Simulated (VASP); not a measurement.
Energy against volume of K₂S (antifluorite). All values below come from optB88-vdW, VASP's PBE PAW potentials (set 64) (plane waves; VASP).

```json
[
 {"V (Å³/atom)": "31.361", "E (eV/atom)": "-1.24152"},
 {"V (Å³/atom)": "32.362", "E (eV/atom)": "-1.24826"},
 {"V (Å³/atom)": "33.363", "E (eV/atom)": "-1.25043"},
 {"V (Å³/atom)": "34.364", "E (eV/atom)": "-1.24872"},
 {"V (Å³/atom)": "35.365", "E (eV/atom)": "-1.24368"}
]
```

Problem. Fit a third-order Birch-Murnaghan equation of state.

Solution. 
- volume per atom = 33.40 Å³/atom
- bulk modulus = 20.6 GPa
- pressure derivative of the bulk modulus = 4.28
- lattice constant a = 7.373 Å

Measured: a 7.391 Å (computed value off by -0.2 %), as given by Syrotyuk et al., Condensed Matter Physics (2015), arXiv:1510.06546. The calculation is for a static lattice, while the measured a holds thermal and zero-point effects, which are part of the difference.

The compound is K2S in the antifluorite structure. It was relaxed first.
